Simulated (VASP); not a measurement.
# TePb (Fm-3m) in VASP: further runs

The runs below take TePb through single point, relaxation of cell and atoms, with PBE+D3(BJ).

All numbers are computed with VASP 6.6.1; they aren't measurements. Logs are shortened: lines on timing, memory, paths and dates and some standing lists are left out, and cuts for length are marked.

**1. The cell of the first run**

It takes space group Fm-3m (No. 225, cubic). The conventional cell has a = 6.470 Å, b = 6.470 Å, c = 6.470 Å, α = 90.00°, β = 90.00°, γ = 90.00°. Te (site symmetry m-3m) is surrounded by 6 Pb at 3.24 Å. Pb (site symmetry m-3m) has 6 Te at 3.24 Å as nearest neighbours.

**2. Single point, PBE+D3(BJ) (relaxed under DFT PBE+D3(BJ), scalar-relativistic, plane waves, PAW)**

File INCAR:

```
SYSTEM = TePb
PREC = Accurate
ENCUT = 520
EDIFF = 1E-6
ISMEAR = 0
SIGMA = 0.01
LREAL = .False.
LASPH = .True.
NELM = 100
ALGO = Normal
ISIF = 2
LWAVE = .False.
LCHARG = .False.
GGA = PE
IVDW = 12
NBANDS = 17
```

File KPOINTS:

```
regular mesh
0
Gamma
  8 8 8
  0 0 0
```

File POSCAR:

```
TePb
1.0
    0.0000000000      3.2350128781      3.2350128781
    3.2350128781      0.0000000000      3.2350128781
    3.2350128781      3.2350128781      0.0000000000
Te Pb
1 1
Direct
    0.5000000000      0.5000000000      0.5000000000
    0.0000000000      0.0000000000      0.0000000000
```

Potentials or basis: VASP PAW PBE potentials, release 64 (Te, Pb_d).

Run with:

```bash
$ cat potpaw_PBE.64/Te/POTCAR potpaw_PBE.64/Pb_d/POTCAR > POTCAR
$ mpirun -np 1 vasp_std > vasp.out
```

OUTCAR:

```text
SYSTEM = TePb
   PREC = Accurate
   ENCUT = 520
   EDIFF = 1E-6
   ISMEAR = 0
   LREAL = .False.
   LASPH = .True.
   NELM = 100
   ISIF = 2
   GGA = PE
   IVDW = 12
 IVDW          = 12

 ion  position               nearest neighbor table
   1  0.500  0.500  0.500-   2 3.24   2 3.24   2 3.24   2 3.24   2 3.24   2 3.24
   2  0.000  0.000  0.000-   1 3.24   1 3.24   1 3.24   1 3.24   1 3.24   1 3.24

  LATTYP: Found a face centered cubic cell.
 ALAT       =     6.4700257562

  Lattice vectors:

 A1 = (   0.0000000000,   3.2350128781,   3.2350128781)
 A2 = (   3.2350128781,   0.0000000000,   3.2350128781)
 A3 = (   3.2350128781,   3.2350128781,   0.0000000000)

Analysis of symmetry for initial positions (statically):
=====================================================================
 Subroutine PRICEL returns:
 Original cell was already a primitive cell.

 Routine SETGRP: Setting up the symmetry group for a
 face centered cubic supercell.

 Subroutine GETGRP returns: Found 48 space group operations
 (whereof 48 operations were pure point group operations)
 out of a pool of 48 trial point group operations.

The static configuration has the point symmetry O_h .

Analysis of symmetry for dynamics (positions and initial velocities):
=====================================================================
 Subroutine PRICEL returns:
 Original cell was already a primitive cell.

 Routine SETGRP: Setting up the symmetry group for a
 face centered cubic supercell.

 Subroutine GETGRP returns: Found 48 space group operations
 (whereof 48 operations were pure point group operations)
 out of a pool of 48 trial point group operations.

The dynamic configuration has the point symmetry O_h .

 Subroutine INISYM returns: Found 48 space group operations
 (whereof 48 operations are pure point group operations),
 and found     1 'primitive' translations

----------------------------------------------------------------------------------------

                                     Primitive cell

  volume of cell :      67.7108

  direct lattice vectors                    reciprocal lattice vectors
     0.000000000  3.235012878  3.235012878    -0.154558890  0.154558890  0.154558890
     3.235012878  0.000000000  3.235012878     0.154558890 -0.154558890  0.154558890
     3.235012878  3.235012878  0.000000000     0.154558890  0.154558890 -0.154558890

  length of vectors
     4.574999087  4.574999087  4.574999087     0.267703850  0.267703850  0.267703850

  position of ions in fractional coordinates (direct lattice)
     0.500000000  0.500000000  0.500000000
     0.000000000  0.000000000  0.000000000

  ion indices of the primitive-cell ions
   primitive index   ion index
                 1           1
                 2           2

----------------------------------------------------------------------------------------

 KPOINTS: regular mesh

Automatic generation of k-mesh.
 Grid dimensions read from file:
 generate k-points for:    8    8    8

 Generating k-lattice:

  Cartesian coordinates                     Fractional coordinates (reciprocal lattice)
    -0.019319861  0.019319861  0.019319861     0.125000000  0.000000000  0.000000000
     0.019319861 -0.019319861  0.019319861     0.000000000  0.125000000  0.000000000
     0.019319861  0.019319861 -0.019319861     0.000000000  0.000000000  0.125000000

  Length of vectors
     0.033462981  0.033462981  0.033462981

  Shift w.r.t. Gamma in fractional coordinates (k-lattice)
     0.000000000  0.000000000  0.000000000

 Subroutine IBZKPT returns following result:
 ===========================================

 Found     29 irreducible k-points:

 Following reciprocal coordinates:
            Coordinates               Weight
  0.000000  0.000000  0.000000      1.000000
  0.125000  0.000000  0.000000      8.000000
  0.250000  0.000000  0.000000      8.000000
  0.375000  0.000000  0.000000      8.000000
  0.500000  0.000000  0.000000      4.000000
  0.125000  0.125000  0.000000      6.000000
[... 16 lines left out ...]
  0.500000  0.250000  0.125000     48.000000
 -0.375000  0.250000  0.125000     24.000000
 [... further k-points ...]
   k-points           NKPTS =     29   k-points in BZ     NKDIM =     29   number of bands    NBANDS=     17
   number of dos      NEDOS =    301   number of ions     NIONS =      2
   total plane-waves  NPLWV =  46656
   dimension x,y,z NGX =    36 NGY =   36 NGZ =   36
   dimension x,y,z NGXF=    72 NGYF=   72 NGZF=   72
   ions per type =               1   1
   NGX,Y,Z   is equivalent  to a cutoff of  13.08, 13.08, 13.08 a.u.
   NGXF,Y,Z  is equivalent  to a cutoff of  26.16, 26.16, 26.16 a.u.
 SYSTEM =  TePb
   PREC   = accura    normal or accurate (medium, high low for compatibility)
   ISTART =      0    job   : 0-new  1-cont  2-samecut
   ICHARG =      2    charge: 1-file 2-atom 10-const
   ISPIN  =      1    spin polarized calculation?
   LNONCOLLINEAR =      F non collinear calculations
   LSORBIT =      F    spin-orbit coupling
   LASPH  =      T    aspherical Exc in radial PAW
   ENCUT  =  520.0 eV  38.22 Ry    6.18 a.u.   8.51  8.51  8.51*2*pi/ulx,y,z
   NELM   =    100;   NELMIN=  2; NELMDL= -5     # of ELM steps
   EDIFF  = 0.1E-05   stopping-criterion for ELM
   LREAL  =      F    real-space projection
   EDIFFG = 0.1E-04   stopping-criterion for IOM
   NSW    =      0    number of steps for IOM
   IBRION =     -1    ionic relax: 0-MD 1-quasi-New 2-CG
   NFREE  =      0    steps in history (QN), initial steepest desc. (CG)
   ISIF   =      2    stress and relaxation
   ISYM   =      2    0-nonsym 1-usesym 2-fastsym
   POTIM  = 0.5000    time-step for ionic-motion
   TEBEG  =    0.0;   TEEND  =   0.0 temperature during run
   PSTRESS=    0.0 pullay stress
   NELECT =      20.0000    total number of electrons
   NUPDOWN=      -1.0000    fix difference up-down
   EMIN   =  10.00;   EMAX   =-10.00  energy-range for DOS
   EFERMI =   0.00;   METHOD = LEGACY
   ISMEAR =     0;   SIGMA  =   0.01  broadening in eV -4-tet -1-fermi 0-gaus
   EFERMI_NEDOS =   21; number of points for ismear=-14 and -15
   IALGO  =     38    algorithm
   IMIX   =      4    mixing-type and parameters
     AMIX     =   0.40;   BMIX     =  1.00
     AMIX_MAG =   1.60;   BMIX_MAG =  1.00
  volume/ion in A,a.u.               =      33.86       228.47
  Fermi-wavevector in a.u.,A,eV,Ry     =   1.090265  2.060302 16.172949  1.188678
  Thomas-Fermi vector in A             =   2.226486
   LORBIT       =      0    0 simple, 1 ext, 2 COOP (PROOUT), +10 PAW based schemes
   GGA     = PE    functional components
   LHFCALC =     F    Hartree Fock is set to
   AEXX    =    0.0000 exact exchange contribution
   IVDW    =    12    specifies the selected vdW correction
   LEPSILON=     F    determine dielectric tensor
   LRPA    =     F    only Hartree local field effects (RPA)
 non-spin polarized calculation
 Gauss-broadening in eV      SIGMA  =   0.01
  energy-cutoff  :      520.00
  volume of cell :       67.71
 maximum number of plane-waves:      1847
 NGX is ok and might be reduce to    36
   NGX = 17   NGY = 17   NGZ = 17

 number of electron      20.0000003 magnetization

 Free energy of the ion-electron system (eV)
  ---------------------------------------------------
  ext. energy  EPLUGINS =         0.00000000
  ---------------------------------------------------
  free energy    TOTEN  =        -7.50445821 eV

  energy without entropy =       -7.50445821  energy(sigma->0) =       -7.50445821

 E-fermi :   5.6278     XC(G=0):  -9.2835

 val. band max:        5.5766419684   @ k =   0.5000   0.0000   0.0000
 cond. band min:       6.3199899291   @ k =   0.5000   0.0000   0.0000
 fundamental gap:      0.7433479607
 Fermi energy:         5.6278390468

 k-point     1 :       0.0000    0.0000    0.0000
  band No.  band energies     occupation
      1     -11.1381      2.00000
      2     -11.1381      2.00000
      3     -11.1292      2.00000
      4     -11.1292      2.00000
      5     -11.1292      2.00000
      6      -6.4113      2.00000
[... 9 lines left out ...]
     16      11.3813      0.00000
     17      12.9557      0.00000

 k-point     2 :       0.1250    0.0000    0.0000
  band No.  band energies     occupation
      1     -11.1399      2.00000
      2     -11.1399      2.00000
      3     -11.1288      2.00000
      4     -11.1270      2.00000
      5     -11.1270      2.00000
      6      -6.2781      2.00000
[... 9 lines left out ...]
     16      11.6738      0.00000
     17      13.9956      0.00000

 k-point     3 :       0.2500    0.0000    0.0000
  band No.  band energies     occupation
      1     -11.1450      2.00000
      2     -11.1450      2.00000
      3     -11.1279      2.00000
      4     -11.1210      2.00000
      5     -11.1210      2.00000
      6      -5.8949      2.00000
[... 9 lines left out ...]
     16      12.4690      0.00000
     17      15.8620      0.00000

 k-point     4 :       0.3750    0.0000    0.0000
  band No.  band energies     occupation
      1     -11.1505      2.00000
      2     -11.1505      2.00000
      3     -11.1271      2.00000
      4     -11.1147      2.00000
      5     -11.1147      2.00000
      6      -5.3439      2.00000
[... 9 lines left out ...]
     16      13.6857      0.00000
     17      16.2761      0.00000
[... 343 lines left out ...]
      1     -11.1594      2.00000
      2     -11.1392      2.00000
      3     -11.1303      2.00000
      4     -11.1171      2.00000
      5     -11.1158      2.00000
      6      -5.5780      2.00000
[... 9 lines left out ...]
     16      14.2370      0.00000
     17      14.5705      0.00000

 k-point    23 :       0.5000    0.2500    0.1250
  band No.  band energies     occupation
      1     -11.1648      2.00000
      2     -11.1434      2.00000
      3     -11.1266      2.00000
      4     -11.1156      2.00000
      5     -11.1117      2.00000
      6      -5.0887      2.00000
[... 9 lines left out ...]
     16      14.5101      0.00000
     17      15.6108      0.00000

 k-point    24 :      -0.3750    0.2500    0.1250
  band No.  band energies     occupation
      1     -11.1664      2.00000
      2     -11.1457      2.00000
      3     -11.1230      2.00000
      4     -11.1175      2.00000
      5     -11.1095      2.00000
      6      -4.7970      2.00000
[... 9 lines left out ...]
     16      15.3769      0.00000
     17      15.6829      0.00000

 [... further k-points ...]

------------------------ aborting loop because EDIFF is reached ----------------------------------------

 Edisp (eV)   -0.80157

 E8    (eV) :    -0.3884

  FORCE on cell =-STRESS in cart. coord.  units (eV):
  Direction    XX          YY          ZZ          XY          YZ          ZX
  --------------------------------------------------------------------------------------
  -------------------------------------------------------------------------------------
  Total      -0.03055    -0.03055    -0.03055     0.00000    -0.00000    -0.00000
  in kB      -0.72278    -0.72278    -0.72278     0.00000    -0.00000    -0.00000
  external pressure =       -0.72 kB  Pullay stress =        0.00 kB

 VOLUME and BASIS-vectors are now :
 -----------------------------------------------------------------------------
  energy-cutoff  :      520.00
  volume of cell :       67.71
      direct lattice vectors                 reciprocal lattice vectors
     0.000000000  3.235012878  3.235012878    -0.154558890  0.154558890  0.154558890
     3.235012878  0.000000000  3.235012878     0.154558890 -0.154558890  0.154558890
     3.235012878  3.235012878  0.000000000     0.154558890  0.154558890 -0.154558890

 POSITION                                       TOTAL-FORCE (eV/Angst)
 -----------------------------------------------------------------------------------
      3.23501      3.23501      3.23501        -0.000000      0.000000      0.000000
      0.00000      0.00000      0.00000         0.000000     -0.000000     -0.000000
 -----------------------------------------------------------------------------------
    total drift:                               -0.000000      0.000000      0.000000

  FREE ENERGIE OF THE ION-ELECTRON SYSTEM (eV)
  ---------------------------------------------------
  free  energy   TOTEN  =        -8.3060239967 eV

  energy  without entropy=       -8.3060239967  energy(sigma->0) =       -8.30602400
```

Wall time 14 s (1 thread of Intel Xeon 6975P-C (Granite Rapids), shared host); peak memory 0.22 GiB.

What came out:

* Free energy: -8.3060 eV
* Pressure: -0.1 GPa
* Band gap on the k mesh: 0.74 eV, direct
* Dispersion energy per atom: -0.401 eV

Caveat: spin-orbit coupling is left out, which as a rule narrows the gap of such compounds by several tenths of an eV.

(Continued in part 2 of 2.)
